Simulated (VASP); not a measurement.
# A slab model of the (0 0 1) face of InSe, part 2 of 2

How does the (0 0 1) face of InSe behave as a surface? The start is a cell from a database of measured crystal structures.

VASP 6.6.1; PBE; plane waves and PAW (In, Se).

So far. Step 2 (The bulk reference): Energy at zero smearing: -26.24825 eV. Step 4 (Going on with the relaxation): The run ended after 6 ionic steps, 0.001 eV below its first step, once the forces on the free atoms met EDIFFG = -0.03.

The database entry behind the starting cell differs from later determinations by our own check (c about 1.7 % long), so it need not match the best structure at ambient conditions.

## Step 5: Vacuum level and density of states

A static run writes the electrostatic potential without exchange and correlation (LVHAR), which is flat in the vacuum and gives the level to count from. The dipole correction cancels the field that unlike faces would set up across the vacuum.

The input, INCAR:

```
SYSTEM = InSe
PREC = Normal
ENCUT = 300
EDIFF = 1E-06
NELM = 120
ISMEAR = 0
SIGMA = 0.05
LREAL = Auto
ALGO = Fast
GGA = PE
NBANDS = 89
LORBIT = 11
LWAVE = .TRUE.
LCHARG = .TRUE.
LASPH = .TRUE.
IDIPOL = 3
LDIPOL = .TRUE.
DIPOL = 0.5 0.5 0.501
LVHAR = .TRUE.
LVACPOTAV = .TRUE.
LELF = .TRUE.
NEDOS = 1500
```

The input, POSCAR:

```
InSe
1.0
    4.0499987506      0.0000000000      0.0000000000
   -2.0249993753      3.5074018033      0.0000000000
    0.0000000000      0.0000000000     54.1760200000
In Se
10 10
Direct
    0.3333333300      0.6666666700      0.1384376300
    0.6666666700      0.3333333300      0.2365626000
    0.6666666700      0.3333333300      0.2946875800
    0.3333333300      0.6666666700      0.3928125400
    0.3333333300      0.6666666700      0.4509375200
    0.6666666700      0.3333333300      0.5512561062
    0.6666666700      0.3333333300      0.6030311315
    0.3333333300      0.6666666700      0.7108438112
    0.3333333300      0.6666666700      0.7628130490
    0.6666666700      0.3333333300      0.8698547209
    0.6666666700      0.3333333300      0.1556251300
    0.3333333300      0.6666666700      0.2193751000
    0.3333333300      0.6666666700      0.3118750700
    0.6666666700      0.3333333300      0.3756250500
    0.6666666700      0.3333333300      0.4681250100
    0.3333333300      0.6666666700      0.5272278240
    0.3333333300      0.6666666700      0.6269725715
    0.6666666700      0.3333333300      0.6867887428
    0.6666666700      0.3333333300      0.7869727859
    0.3333333300      0.6666666700      0.8449763088
```

The input, KPOINTS:

```
Automatic mesh
0
Gamma
6 6 1
0 0 0
```

Potentials, in the order of the species: In and Se (PBE family, release 64).

On the command line:

```sh
> mpirun -np 4 vasp_std
```

It took 2.6 min on 4 MPI ranks of Intel Xeon 6975P-C (Granite Rapids), shared host; peak memory 0.79 GiB.

This step gave:

| Quantity | Value |
| --- | --- |
| electronic cycles | 92 |
| energy at zero smearing | -66.2705 eV |
| Fermi energy | 1.629 eV |
| DOS at the Fermi level | 25.50 states/eV/cell |
| dipole moment | 0, 0, 0.02140 e·Å |
| vacuum levels | 5.723, 5.45 eV |
| work functions of the upper and lower face | 4.095, 3.822 eV |

The density of states has structure finer than the step of the table below, so its rows give means over 1 eV, whole bins alone (the curve runs from -12.0 to 7.96 eV). Peaks (eV: height): total -3.3: 25.2, 0.0: 23.4, 4.2: 32.5, 6.2: 26.7; In s -7.0: 6.22, -6.4: 10.0, -5.6: 5.98, 1.9: 5.31; In p 3.5: 5.97, 4.2: 10.4, 5.3: 6.06, 5.6: 5.62; In d 6.2: 2.69, 6.4: 2.81, 6.7: 2.82, 7.4: 2.55; Se s -6.4: 0.802, -5.6: 0.502, 1.2: 0.575, 2.0: 0.452.

Means over bins of 0.067 eV. Density of states against energy, zero at the Fermi level; means over each step; values in states/eV/cell:

```
energy (eV)    total     In s    In p    In d    Se s     Se p    Se d
         -9        0        0       0       0       0        0       0
         -8  0.00756  0.00393  4.1e-4  3.1e-5  3.7e-5  0.00167  3.1e-5
         -7     6.24     3.20   0.346  0.0461  0.0962     1.40  0.0318
         -6     8.44     4.08   0.494  0.0914   0.362     1.54  0.0310
         -5     5.57     1.81   0.576  0.0853   0.206     1.42  0.0186
         -4     12.7    0.674    2.78   0.335   0.143     4.60  0.0318
         -3     18.5    0.330    3.40   0.608   0.131     7.84  0.0446
         -2     10.3    0.240    2.02   0.341  0.0504     4.40  0.0235
         -1     5.72    0.461    1.49   0.187  0.0339     1.82  0.0154
          0     4.68    0.820   0.818  0.0836  0.0486     1.21  0.0216
          1     5.14     1.03   0.691   0.267   0.227    0.807   0.116
          2     11.5     2.16    1.75   0.642   0.300     2.02   0.252
          3     10.6    0.509    3.04   0.741   0.281     1.04   0.352
          4     18.5    0.528    5.55    1.38   0.232     1.73   0.798
          5     11.7    0.213    3.79   0.748  0.0995    0.978   0.587
          6     15.8    0.107    3.43    1.67   0.184     1.22   0.888
          7     15.4    0.151    2.37    2.07   0.123     1.21   0.943
```

The planar average of the electrostatic potential oscillates, so the rows of the table below give means over windows of 4.29 Å about each position, cut where the curve ends. Its maxima inside the range that stand out by 2 % of the span (Å: eV): 10.2: 3.84, 14.4: 3.05, 18.7: 4.00, 22.8: 3.27, 27.1: 4.04, 31.4: 1.91, 35.7: 4.30, 40.0: 2.19, 44.2: 4.39. Its minima: 8.1: -12.2, 12.2: -12.1, 16.5: -12.3, 20.8: -12.1, 25.1: -11.9, 28.9: -8.04, 33.6: -8.06, 37.7: -8.01, 42.2: -7.98, 46.3: -7.23.

Zero at the Fermi level. The planar average of the electrostatic potential by height; means over each step:

```
height (Å)  planar average of the electrostatic potential (eV)
      2.15                                                3.83
      6.44                                               -2.02
     10.73                                               -2.89
     15.02                                               -4.11
     19.31                                               -2.71
     23.60                                               -3.86
     27.89                                               -2.23
     32.18                                               -3.98
     36.47                                               -1.85
     40.76                                               -3.85
     45.05                                               -1.71
     49.34                                                2.25
     53.63                                                4.10
```

Density of states in the PAW spheres, an atom over height of the layer and energy from the Fermi level.

Ten even steps from '_' (0.00 states/eV) to '@' (1.59 states/eV), each cell a mean:
```
________________________________________
@@**________________________________##@@
..__________........__________________..
____::::::::..--::..____________________
____..::::..__....__..............::::__
______....__________::::::::--::::--..__
____________________==----====----==**--
____________::__..==##----**##----##**::
..::++::::++**::::++**----**==::::++++--
::++++::::==++--::==--::::====::::==::..
==##**====##**====**--::::--::::::--..__
--++--::::--::::..::::::..::........____
::--==------==----==......____....______
..::::::::::__________________....__..--
....__________________....____....__::++
....________..::::..__........----..::**
____..::::..__....__..::::..__....______
::....::::....::::....====..::%%%%::____
::....----..::==++::..++++..__....______
**--..====....====..____________________
..____::..______________________________
________________________________________
```
Columns: height of the layer (Å) from 7.5 to 47.1 (not evenly spaced); rows upwards: energy from the Fermi level (eV) from -7.9 to 0.5.

Force by atom:

```
atom  x (eV/Å)  y (eV/Å)  z (eV/Å)  size
 In1      0.00      0.00     -2.09  2.09
 In2      0.00      0.00      3.11  3.11
 In3      0.00      0.00     -3.05  3.05
 In4      0.00      0.00      3.14  3.14
 In5      0.00      0.00     -3.11  3.11
 In6      0.00      0.00      0.01  0.01
 In7      0.00      0.00      0.01  0.01
 In8      0.00      0.00      0.02  0.02
 In9      0.00      0.00      0.00  0.00
In10      0.00      0.00      0.02  0.02
Se11      0.00      0.00      2.06  2.06
Se12      0.00      0.00     -2.25  2.25
Se13      0.00      0.00      2.20  2.20
Se14      0.00      0.00     -2.28  2.28
Se15      0.00      0.00      2.15  2.15
Se16      0.00      0.00      0.02  0.02
Se17      0.00      0.00      0.00  0.00
Se18      0.00      0.00      0.02  0.02
Se19      0.00      0.00      0.00  0.00
Se20      0.00      0.00      0.02  0.02
```

Electrostatic potential energy in the ca plane at fractional y = 0.333, with atoms of In and Se within 0.2 Å of it. With pseudopotentials it is smooth inside the atoms' cores, unlike the true potential.

Ten even steps from '0' (-33 eV) to '9' (5 eV), each cell a mean:
```
99999999999999999999987788999999876567999975
99999999999999999999861026999999742225899742
99999999999999999999720002899998620002698520
99999999999999999999710301799998520002698510
99999999999999999999830003899999630013698520
99999999999999999999873137999999853235899743
99999999999999999999888789999999876668999976
99999999999999999998778899999999888899999999
99999999999999999998778999999998888999999999
99999999999999999998778999999999888999999999
99999999999999999998888899999999888899999998
```
Columns run along c (16.0 Å, from fractional 0.00 to 0.30 of the cell; values clipped at the 3rd and 97th percentile), rows up along a (4.0 Å). Atoms in or near the plane, at fractional coordinates: In at (0.24, 0.67), In at (0.29, 0.67), Se at (0.16, 0.67).

ELF in the ca plane at fractional y = 0.333, with atoms of In and Se within 0.2 Å of it. It is the smooth field of the valence electrons, not physical close to the nuclei.

Ten even steps from '0' (0.00) to '9' (0.94), each cell a mean:
```
00000000000000001123568888730013456666677766
00000000000000000013688889861001356778999988
00000000000000000014788679973001367789999998
00000000000000000014787569983001467779999998
00000000000000000014788789973001357789999998
00000000000000000113678899851002356778888888
00000000000000011233467777520024566655555555
00000000002000124555555543200146676542211123
00000000000000246778753210000257777531000002
00000000000000235777653221000256777531000012
00000000000000123455555554200135676543222223
```
Columns run along c (16.0 Å, from fractional 0.00 to 0.30 of the cell), rows up along a (4.0 Å). Atoms in or near the plane, at fractional coordinates: In at (0.24, 0.67), In at (0.29, 0.67), Se at (0.16, 0.67).

Valence density in the ca plane at fractional y = 0.333, with atoms of In and Se within 0.2 Å of it. It is the smooth field of the valence electrons, not physical close to the nuclei.

Values in e/Å³, 6 rows by 16 columns, each cell a mean:
```
0.00 0.00 0.00 0.00 0.00 0.01 0.04 0.26 0.59 0.22 0.03 0.10 0.17 0.14 0.10 0.14
0.00 0.00 0.00 0.00 0.00 0.00 0.04 0.45 0.44 0.50 0.04 0.07 0.05 0.11 0.19 0.10
0.00 0.00 0.00 0.00 0.00 0.00 0.04 0.42 0.63 0.44 0.04 0.08 0.08 0.13 0.17 0.12
0.00 0.00 0.00 0.00 0.00 0.01 0.04 0.21 0.42 0.15 0.03 0.12 0.20 0.12 0.08 0.12
0.00 0.00 0.00 0.00 0.00 0.01 0.06 0.13 0.11 0.03 0.04 0.19 0.23 0.07 0.03 0.07
0.00 0.00 0.00 0.00 0.00 0.01 0.05 0.14 0.14 0.05 0.03 0.17 0.22 0.08 0.03 0.08
```
Columns run along c (16.0 Å, from fractional 0.00 to 0.30 of the cell), rows up along a (4.0 Å). Atoms in or near the plane, at fractional coordinates: In at (0.24, 0.67), In at (0.29, 0.67), Se at (0.16, 0.67).

The density of states holds every band computed, so its fall toward the upper end of the range is no gap.

The map of layer states is cut here 0.5 eV above the Fermi level, so it leaves out the states above that.

The vacuum level lies 4.09 eV above the Fermi level at the upper face; the two faces differ by 0.27 eV, the step that the slab's dipole of 0.021 e·Å makes.

VASP counts the dipole in electrons times Å, so a positive number points the physical dipole along −c.

The program found no field-free point at its default tolerance, but its printed level agrees with the flat part of the planar average.

On this mesh the fine structure of the density of states is sampling noise, and high empty states may be cut by the number of bands.

## Step 6: Tunnelling image, filled states within 1 eV

A partial density over this window, at constant height above the top atom, is the Tersoff-Hamann picture of a tunnelling image.

The input, INCAR:

```
SYSTEM = InSe
PREC = Normal
ENCUT = 300
EDIFF = 1E-05
NELM = 120
ISMEAR = 0
SIGMA = 0.05
LREAL = Auto
ALGO = Fast
GGA = PE
NBANDS = 92
LWAVE = .FALSE.
LCHARG = .FALSE.
LASPH = .TRUE.
ISTART = 1
LPARD = .TRUE.
NBMOD = -3
EINT = -1 0
LSEPB = .FALSE.
LSEPK = .FALSE.
```

POSCAR is that of step 5.

KPOINTS is that of step 5.

The run starts from files that an earlier step left in the folder.

On the command line:

```sh
> mpirun -np 4 vasp_std
```

The job ended after 1.8 s (4 MPI ranks; 5.1 s of CPU time).

Local density of states in the window along a and b. Constant height, 2.5 Å above the top atom.

Values in units of 1e-3 e/Å³, 12 rows by 16 columns, each cell a mean:
```
0.8 0.9 1.0 1.1 1.3 1.5 1.6 1.7 1.7 1.6 1.4 1.3 1.1 0.9 0.8 0.8
1.0 1.0 1.0 1.0 1.0 1.0 1.1 1.1 1.0 1.0 1.0 1.0 1.0 1.0 1.0 1.0
1.3 1.1 1.0 0.8 0.7 0.7 0.7 0.7 0.8 0.9 1.0 1.1 1.3 1.4 1.4 1.4
1.6 1.3 1.0 0.8 0.6 0.5 0.6 0.7 0.9 1.1 1.5 1.8 2.0 2.1 2.1 1.9
1.9 1.5 1.0 0.7 0.6 0.6 0.7 1.0 1.4 1.9 2.3 2.8 3.0 3.0 2.8 2.4
2.1 1.5 1.0 0.8 0.7 0.8 1.1 1.6 2.2 2.9 3.5 3.9 4.1 3.9 3.4 2.8
2.0 1.4 1.0 0.8 0.9 1.2 1.7 2.4 3.2 4.0 4.6 4.9 4.8 4.4 3.7 2.8
1.8 1.3 1.0 0.9 1.2 1.7 2.4 3.2 4.1 4.9 5.3 5.4 5.0 4.3 3.4 2.6
1.4 1.1 1.0 1.1 1.5 2.1 2.9 3.7 4.6 5.1 5.3 5.1 4.5 3.7 2.8 2.0
1.1 0.9 1.0 1.2 1.7 2.4 3.1 3.8 4.4 4.7 4.6 4.2 3.5 2.8 2.1 1.5
0.9 0.9 1.0 1.3 1.8 2.3 2.9 3.3 3.6 3.7 3.4 3.0 2.4 1.9 1.4 1.1
0.8 0.8 1.0 1.3 1.6 2.0 2.3 2.6 2.6 2.5 2.3 2.0 1.6 1.2 1.0 0.8
```
Columns: along a (fractional) from 0 to 0.972; rows upwards: along b (fractional) from 0 to 0.972.

Partial charge density in the ca plane at fractional y = 0.333, with atoms of In and Se within 0.2 Å of it. It is the smooth field of the valence electrons, not physical close to the nuclei.

Ten even steps from '0' (-3.60 × 1e-2 Å⁻³) to '9' (9.42 × 1e-2 Å⁻³), each cell a mean:
```
22222222222222233333334554333333322334444433
22222222222222223333356665433223333344555543
22222222222222222223587356433222332234677533
22222222222222222223696036533222332223677532
22222222222222222223587456433222332334666543
22222222222222223333346665433223333344555543
22222222222222233343333444333333332333444433
22222222222222333455433333333333333223333332
22222222222222334566533333333333333222333222
22222222222222334566533333333333333222333222
22222222222222333454433333333333333233333332
```
Columns run along c (16.0 Å, from fractional 0.00 to 0.30 of the cell), rows up along a (4.0 Å). Atoms in or near the plane, at fractional coordinates: In at (0.24, 0.67), In at (0.29, 0.67), Se at (0.16, 0.67).

Shared out to the nearest atoms, the partial charge density (by size) has 51 % on In; its largest share on one atom is 13 % (In1), and it takes 10 of the 20 atoms to pass 80 %.

Between its 5th and 95th percentile the partial density varies by a factor of 6.9, which sets the contrast of the image.

## Step 7: Derived quantities

This step: slab, PBE; plane waves and PAW (VASP 6.6.1).

Derived from the runs above.

## Step 8: Summary of results

```yaml
work_function_of_the_slab: 4.09 eV
```

What this shows: The crystal is layered, but a face of this slab ends in In: the cut runs through a layer and not between layers, so it is not the face along which the crystal cleaves. The work function is 4.09 eV at the upper face and 3.82 eV at the lower, which was held as cut. The crystal is layered and no dispersion term is used, so the spacing and binding between its layers, and what hangs on them, are unreliable. The atom that ends on top (In) moved outwards by 0.45 Å. The surface energy came out under 0.02 J/m² against an unrelaxed bulk reference and is left out as unreliable. The cell in the plane was kept as given and was not relaxed here.

[Lines on the potential files, build, host, timing and source positions are cut from VASP's logs without a mark.]

[Logs are printed without paths, hosts, clocks, repeated set-up lines and the standing remarks that a program may print on its own settings, such as how far it seeks lower states.]

[Hosts, paths, dates, database ids (printed as entryN), source tags and the programs' standing remarks are cut or masked in the printed files.]

[In band tables of VASP the shares of atoms and orbitals are scaled to a sum of 1 inside the atoms' spheres.]

[Runs that stopped without an error message from VASP are left out.]
